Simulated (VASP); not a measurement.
**ZnPt: single point with PBE**

The system is ZnPt.

```
CELL_PARAMETERS angstrom
2.86476 0.00000 0.00000
0.00000 2.86476 0.00000
0.00000 0.00000 3.55881
ATOMIC_POSITIONS crystal
Zn 0.50000 0.50000 0.50000
Pt 0.00000 0.00000 0.00000
```

The cell comes from a database or a generator and needn't be the stable form of this composition.

* Program: VASP 6.6.1
* Task: single point
* Functional: PBE
* Potentials or basis: VASP PAW PBE potentials, release 64 (Zn, Pt)
* Cutoff: 520 eV
* k mesh: 6 × 6 × 6
* Occupations: gaussian, width 0.1 eV
* Spin: no spin polarisation

* Pressure: 0.1 GPa
* Band gap on the k mesh: none (metal or under the smearing width)

Stress tensor (GPa, compression positive):
```
0.02 0.00 0.00
0.00 0.02 0.00
0.00 0.00 0.32
```

Levels at points of the mesh, in eV from the Fermi level:
```
           k point  band 9  band 10  band 11  band 12  band 13  band 14
(0.00, 0.00, 0.00)   -1.67    -1.67    -1.10     2.10     8.32     8.34
(0.50, 0.00, 0.00)   -4.20    -2.75    -1.75     1.01     8.73     9.31
(0.50, 0.50, 0.00)   -2.70    -0.43    -0.43     0.01     4.93     5.30
(0.00, 0.00, 0.50)   -2.49    -2.49    -2.16    -1.15    12.25    13.46
(0.50, 0.00, 0.50)   -1.98    -1.72    -1.42    -1.39     2.87     3.86
(0.50, 0.50, 0.50)   -1.50     0.03     2.59     4.94     4.94     5.36
```

It took 8.7 s on 1 thread of Intel(R) Xeon(R) Platinum 8559C (Emerald Rapids), with other jobs on the host, peak memory 0.15 GiB.

Caveat: the k mesh is coarse (spacing up to 0.37 Å⁻¹), so the values aren't converged. Spin-orbit coupling is left out, which matters for the levels of Pt.
